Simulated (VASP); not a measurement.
# TiNbS4 in VASP: reference runs

Reference runs on TiNbS4: the cell as given.

Everything below comes from runs of VASP 6.6.1. Logs are shortened: lines on timing, memory, paths and dates and some standing lists are left out, and cuts for length are marked.

### Step 1. The cell of the first run

The cell holds a slab with vacuum, 12 atoms: a = 3.402 Å, b = 5.911 Å, c = 24.033 Å, α = 90.00°, β = 90.00°, γ = 90.00°.

### Step 2. Single point, PBE (the (1 0 0) slab of TiNbS4, cut from the database cell, not relaxed)

The input, INCAR:

```
SYSTEM = TiNbS4
PREC = Accurate ; ENCUT = 520
EDIFF = 1E-7 ; ISMEAR = -1
SIGMA = 0.05 ; LREAL = .FALSE.
LASPH = .TRUE. ; NELM = 60
ALGO = Normal ; ISIF = 2
LWAVE = .FALSE. ; LCHARG = .FALSE.
LDIPOL = .TRUE. ; IDIPOL = 3
DIPOL = 0.5 0.5 0.500 ; GGA = PE
NBANDS = 61
```

The input, KPOINTS:

```
Automatic mesh
0
G
  8 5 1
  0 0 0
```

The input, POSCAR:

```
TiNbS4
1.0
    3.4018632800      0.0000000000      0.0000000000
    0.0000000000      5.9112999031      0.0000000000
    0.0000000000      0.0000000000     24.0329396982
S Ti Nb
8 2 2
Direct
    0.5000000000      0.8280654425      0.3120716855
    0.0000000000      0.3384024399      0.3136988317
    0.0000000000      0.6624010853      0.4346103131
    0.5000000000      0.1727380827      0.4362374593
    0.0000000000      0.3284672051      0.5637625407
    0.5000000000      0.8388042025      0.5653896869
    0.5000000000      0.1628028479      0.6863011683
    0.0000000000      0.6731398453      0.6879283145
    0.5000000000      0.5004017626      0.3741545724
    0.0000000000      0.0008035252      0.6258454276
    0.0000000000      0.0004017626      0.3741545724
    0.5000000000      0.5008035252      0.6258454276
```

Potentials or basis: VASP PAW PBE potentials, release 64 (S, Ti_sv, Nb_sv).

Command:

```console
$ cat potpaw_PBE.64/S/POTCAR potpaw_PBE.64/Ti_sv/POTCAR potpaw_PBE.64/Nb_sv/POTCAR > POTCAR
$ mpirun -np 1 vasp_std > vasp.out
```

OUTCAR:

```text
SYSTEM = TiNbS4
   PREC = Accurate
   ENCUT = 520
   EDIFF = 1E-7
   ISMEAR = -1
   LREAL = .FALSE.
   LASPH = .TRUE.
   NELM = 60
   ISIF = 2
   GGA = PE

 ion  position               nearest neighbor table
   1  0.500  0.828  0.312-   9 2.44  11 2.48  11 2.48
   2  0.000  0.338  0.314-   9 2.43   9 2.43  11 2.47
   3  0.000  0.662  0.435-   9 2.43   9 2.43  11 2.47
   4  0.500  0.173  0.436-   9 2.44  11 2.48  11 2.48
   5  0.000  0.328  0.564-  10 2.44  12 2.48  12 2.48
   6  0.500  0.839  0.565-  10 2.43  10 2.43  12 2.47
   7  0.500  0.163  0.686-  10 2.43  10 2.43  12 2.47
   8  0.000  0.673  0.688-  10 2.44  12 2.48  12 2.48
   9  0.500  0.500  0.374-   2 2.43   3 2.43   2 2.43   3 2.43   1 2.44   4 2.44
  10  0.000  0.001  0.626-   6 2.43   7 2.43   6 2.43   7 2.43   5 2.44   8 2.44
  11  0.000  0.000  0.374-   2 2.47   3 2.47   1 2.48   4 2.48   1 2.48   4 2.48
  12  0.500  0.501  0.626-   6 2.47   7 2.47   5 2.48   8 2.48   5 2.48   8 2.48

  LATTYP: Found a simple orthorhombic cell.
 ALAT       =     3.4018632800
 B/A-ratio  =     1.7376653371
 C/A-ratio  =     7.0646400869

  Lattice vectors:

 A1 = (   3.4018632800,   0.0000000000,   0.0000000000)
 A2 = (   0.0000000000,   5.9112999031,   0.0000000000)
 A3 = (   0.0000000000,   0.0000000000,  24.0329396982)

Analysis of symmetry for initial positions (statically):
=====================================================================
 Subroutine PRICEL returns:
 Original cell was already a primitive cell.

 Routine SETGRP: Setting up the symmetry group for a
 simple orthorhombic supercell.

 Subroutine GETGRP returns: Found  4 space group operations
 (whereof  2 operations were pure point group operations)
 out of a pool of  8 trial point group operations.

The static configuration has the point symmetry C_1h.
 The point group associated with its full space group is C_2h.

Analysis of symmetry for dynamics (positions and initial velocities):
=====================================================================
 Subroutine PRICEL returns:
 Original cell was already a primitive cell.

 Routine SETGRP: Setting up the symmetry group for a
 simple orthorhombic supercell.

 Subroutine GETGRP returns: Found  4 space group operations
 (whereof  2 operations were pure point group operations)
 out of a pool of  8 trial point group operations.

The dynamic configuration has the point symmetry C_1h.
 The point group associated with its full space group is C_2h.

 Subroutine INISYM returns: Found  4 space group operations
 (whereof  2 operations are pure point group operations),
 and found     1 'primitive' translations

----------------------------------------------------------------------------------------

                                     Primitive cell

  volume of cell :     483.2888

  direct lattice vectors                    reciprocal lattice vectors
     3.401863280  0.000000000  0.000000000     0.293956552  0.000000000  0.000000000
     0.000000000  5.911299903  0.000000000     0.000000000  0.169167529  0.000000000
     0.000000000  0.000000000 24.032939698     0.000000000  0.000000000  0.041609558

  length of vectors
     3.401863280  5.911299903 24.032939698     0.293956552  0.169167529  0.041609558

  position of ions in fractional coordinates (direct lattice)
     0.500000000  0.828065442  0.312071686
     0.000000000  0.338402440  0.313698832
     0.000000000  0.662401085  0.434610313
     0.500000000  0.172738083  0.436237459
     0.000000000  0.328467205  0.563762541
     0.500000000  0.838804203  0.565389687
     0.500000000  0.162802848  0.686301168
     0.000000000  0.673139845  0.687928314
     0.500000000  0.500401763  0.374154572
     0.000000000  0.000803525  0.625845428
     0.000000000  0.000401763  0.374154572
     0.500000000  0.500803525  0.625845428

  ion indices of the primitive-cell ions
   primitive index   ion index
                 1           1
                 2           2
                 3           3
                 4           4
                 5           5
                 6           6
                 7           7
                 8           8
[... 22 lines left out ...]

  Shift w.r.t. Gamma in fractional coordinates (k-lattice)
     0.000000000  0.000000000  0.000000000

 Subroutine IBZKPT returns following result:
 ===========================================

 Found     15 irreducible k-points:

 Following reciprocal coordinates:
            Coordinates               Weight
  0.000000  0.000000  0.000000      1.000000
  0.125000  0.000000  0.000000      2.000000
  0.250000  0.000000  0.000000      2.000000
  0.375000  0.000000  0.000000      2.000000
  0.500000  0.000000  0.000000      1.000000
  0.000000  0.200000  0.000000      2.000000
  0.125000  0.200000  0.000000      4.000000
  0.250000  0.200000  0.000000      4.000000
  0.375000  0.200000  0.000000      4.000000
  0.500000  0.200000  0.000000      2.000000
  0.000000  0.400000  0.000000      2.000000
  0.125000  0.400000  0.000000      4.000000
  0.250000  0.400000  0.000000      4.000000
  0.375000  0.400000  0.000000      4.000000
  0.500000  0.400000  0.000000      2.000000
   k-points           NKPTS =     15   k-points in BZ     NKDIM =     15   number of bands    NBANDS=     61
   number of dos      NEDOS =    301   number of ions     NIONS =     12
   total plane-waves  NPLWV = 241920
   dimension x,y,z NGX =    28 NGY =   48 NGZ =  180
   dimension x,y,z NGXF=    56 NGYF=   96 NGZF=  360
   ions per type =               8   2   2
   NGX,Y,Z   is equivalent  to a cutoff of  13.68, 13.50, 12.45 a.u.
   NGXF,Y,Z  is equivalent  to a cutoff of  27.37, 27.00, 24.90 a.u.
 SYSTEM =  TiNbS4
   PREC   = accura    normal or accurate (medium, high low for compatibility)
   ISTART =      0    job   : 0-new  1-cont  2-samecut
   ICHARG =      2    charge: 1-file 2-atom 10-const
   ISPIN  =      1    spin polarized calculation?
   LNONCOLLINEAR =      F non collinear calculations
   LSORBIT =      F    spin-orbit coupling
   LASPH  =      T    aspherical Exc in radial PAW
   ENCUT  =  520.0 eV  38.22 Ry    6.18 a.u.   6.33 10.99 44.69*2*pi/ulx,y,z
   NELM   =     60;   NELMIN=  2; NELMDL= -5     # of ELM steps
   EDIFF  = 0.1E-06   stopping-criterion for ELM
   LREAL  =      F    real-space projection
   EDIFFG = 0.1E-05   stopping-criterion for IOM
   NSW    =      0    number of steps for IOM
   IBRION =     -1    ionic relax: 0-MD 1-quasi-New 2-CG
   NFREE  =      0    steps in history (QN), initial steepest desc. (CG)
   ISIF   =      2    stress and relaxation
   ISYM   =      2    0-nonsym 1-usesym 2-fastsym
   POTIM  = 0.5000    time-step for ionic-motion
   TEBEG  =    0.0;   TEEND  =   0.0 temperature during run
   PSTRESS=    0.0 pullay stress
   NELECT =      98.0000    total number of electrons
   NUPDOWN=      -1.0000    fix difference up-down
   EMIN   =  10.00;   EMAX   =-10.00  energy-range for DOS
   EFERMI =   0.00;   METHOD = LEGACY
   ISMEAR =    -1;   SIGMA  =   0.05  broadening in eV -4-tet -1-fermi 0-gaus
   EFERMI_NEDOS =   21; number of points for ismear=-14 and -15
   IALGO  =     38    algorithm
   IMIX   =      4    mixing-type and parameters
     AMIX     =   0.40;   BMIX     =  1.00
     AMIX_MAG =   1.60;   BMIX_MAG =  1.00
  volume/ion in A,a.u.               =      40.27       271.78
  Fermi-wavevector in a.u.,A,eV,Ry     =   0.961792  1.817524 12.585992  0.925044
  Thomas-Fermi vector in A             =   2.091195
   LORBIT       =      0    0 simple, 1 ext, 2 COOP (PROOUT), +10 PAW based schemes
   GGA     = PE    functional components
   LHFCALC =     F    Hartree Fock is set to
   AEXX    =    0.0000 exact exchange contribution
   IVDW    =     0    specifies the selected vdW correction
   LEPSILON=     F    determine dielectric tensor
   LRPA    =     F    only Hartree local field effects (RPA)
 non-spin polarized calculation
  energy-cutoff  :      520.00
  volume of cell :      483.29
 maximum number of plane-waves:     13056
 NGX is ok and might be reduce to    28
   NGX = 13   NGY = 21   NGZ = 89

 number of electron      97.9999998 magnetization

 dipolmoment           0.000000      0.000000      0.000000 electrons x Angstroem

 Free energy of the ion-electron system (eV)
  ---------------------------------------------------
  ext. energy  EPLUGINS =         0.00000000
  ---------------------------------------------------
  free energy    TOTEN  =       -82.97220804 eV

  energy without entropy =      -82.91435990  energy(sigma->0) =      -82.94328397

 E-fermi :   0.1733     XC(G=0):  -5.3930

 val. band max:        0.1601979191   @ k =   0.1250   0.0000   0.0000
 cond. band min:       0.1734220384   @ k =   0.2500   0.4000   0.0000
 fundamental gap:      0.0132241194
 Fermi energy:         0.1732780106

 k-point     1 :       0.0000    0.0000    0.0000
  band No.  band energies     occupation
      1     -57.5552      2.00000
      2     -57.5552      2.00000
      3     -55.7666      2.00000
      4     -55.7666      2.00000
      5     -33.8450      2.00000
      6     -33.8450      2.00000
[... 949 lines left out ...]
     60       2.3566      0.00000
     61       3.4342      0.00000

------------------------ aborting loop because EDIFF is reached ----------------------------------------

 vacuum level on the upper side and lower side of the slab       (xc-potential included)        -0.080        -0.080

  FORCE on cell =-STRESS in cart. coord.  units (eV):
  Direction    XX          YY          ZZ          XY          YZ          ZX
  --------------------------------------------------------------------------------------
  -------------------------------------------------------------------------------------
  Total       -0.7881273     -1.1480831      0.9936681      0.0000000     -0.1526764      0.0000000
  in kB       -2.6127643     -3.8060733      3.2941637      0.0000000     -0.5061458      0.0000000
  external PRESSURE =      -1.0415579 kB  Pullay stress =       0.0000000 kB

 VOLUME and BASIS-vectors are now :
 -----------------------------------------------------------------------------
  energy-cutoff  :      520.00
  volume of cell :      483.29
      direct lattice vectors                 reciprocal lattice vectors
     3.401863280  0.000000000  0.000000000     0.293956552  0.000000000  0.000000000
     0.000000000  5.911299903  0.000000000     0.000000000  0.169167529  0.000000000
     0.000000000  0.000000000 24.032939698     0.000000000  0.000000000  0.041609558

 POSITION                                       TOTAL-FORCE (eV/Angst)
 -----------------------------------------------------------------------------------
      1.70093      4.89494      7.50000         0.000000      0.096965     -0.044926
      0.00000      2.00040      7.53911         0.000000     -0.068931     -0.111803
      0.00000      3.91565     10.44496         0.000000      0.086891      0.047327
      1.70093      1.02111     10.48407         0.000000     -0.102321     -0.031577
      0.00000      1.94167     13.54887         0.000000      0.102321      0.031577
      1.70093      4.95842     13.58798         0.000000     -0.086891     -0.047327
      1.70093      0.96238     16.49383         0.000000      0.068931      0.111803
      0.00000      3.97913     16.53294         0.000000     -0.096965      0.044926
      1.70093      2.95802      8.99203         0.000000     -0.005827      0.016846
      0.00000      0.00475     15.04091         0.000000      0.005827     -0.016846
      0.00000      0.00237      8.99203         0.000000     -0.005172      0.026880
      1.70093      2.96040     15.04091         0.000000      0.005172     -0.026880
 -----------------------------------------------------------------------------------
    total drift:                                0.000000      0.000006      0.000018

  FREE ENERGIE OF THE ION-ELECTRON SYSTEM (eV)
  ---------------------------------------------------
  free  energy   TOTEN  =       -82.9722080368 eV

  energy  without entropy=      -82.9143599030  energy(sigma->0) =      -82.94328397

 vacuum level on the upper side and lower side of the slab         5.560         5.560
```

It took 12 min on 1 thread of AMD EPYC 9R45 (Zen 5), shared host; peak memory 0.72 GiB.

What came out:

| Quantity | Value |
| --- | --- |
| Free energy | -82.9722 eV |
| Largest force | 0.131 eV/Å |
| Band gap on the k mesh | none (metal or under the smearing width) |

Forces on the atoms (eV/Å):
```
S    0.000  0.097 -0.045
S    0.000 -0.069 -0.112
S    0.000  0.087  0.047
S    0.000 -0.102 -0.032
S    0.000  0.102  0.032
S    0.000 -0.087 -0.047
S    0.000  0.069  0.112
S    0.000 -0.097  0.045
Ti   0.000 -0.006  0.017
Ti   0.000  0.006 -0.017
Nb   0.000 -0.005  0.027
Nb   0.000  0.005 -0.027
```
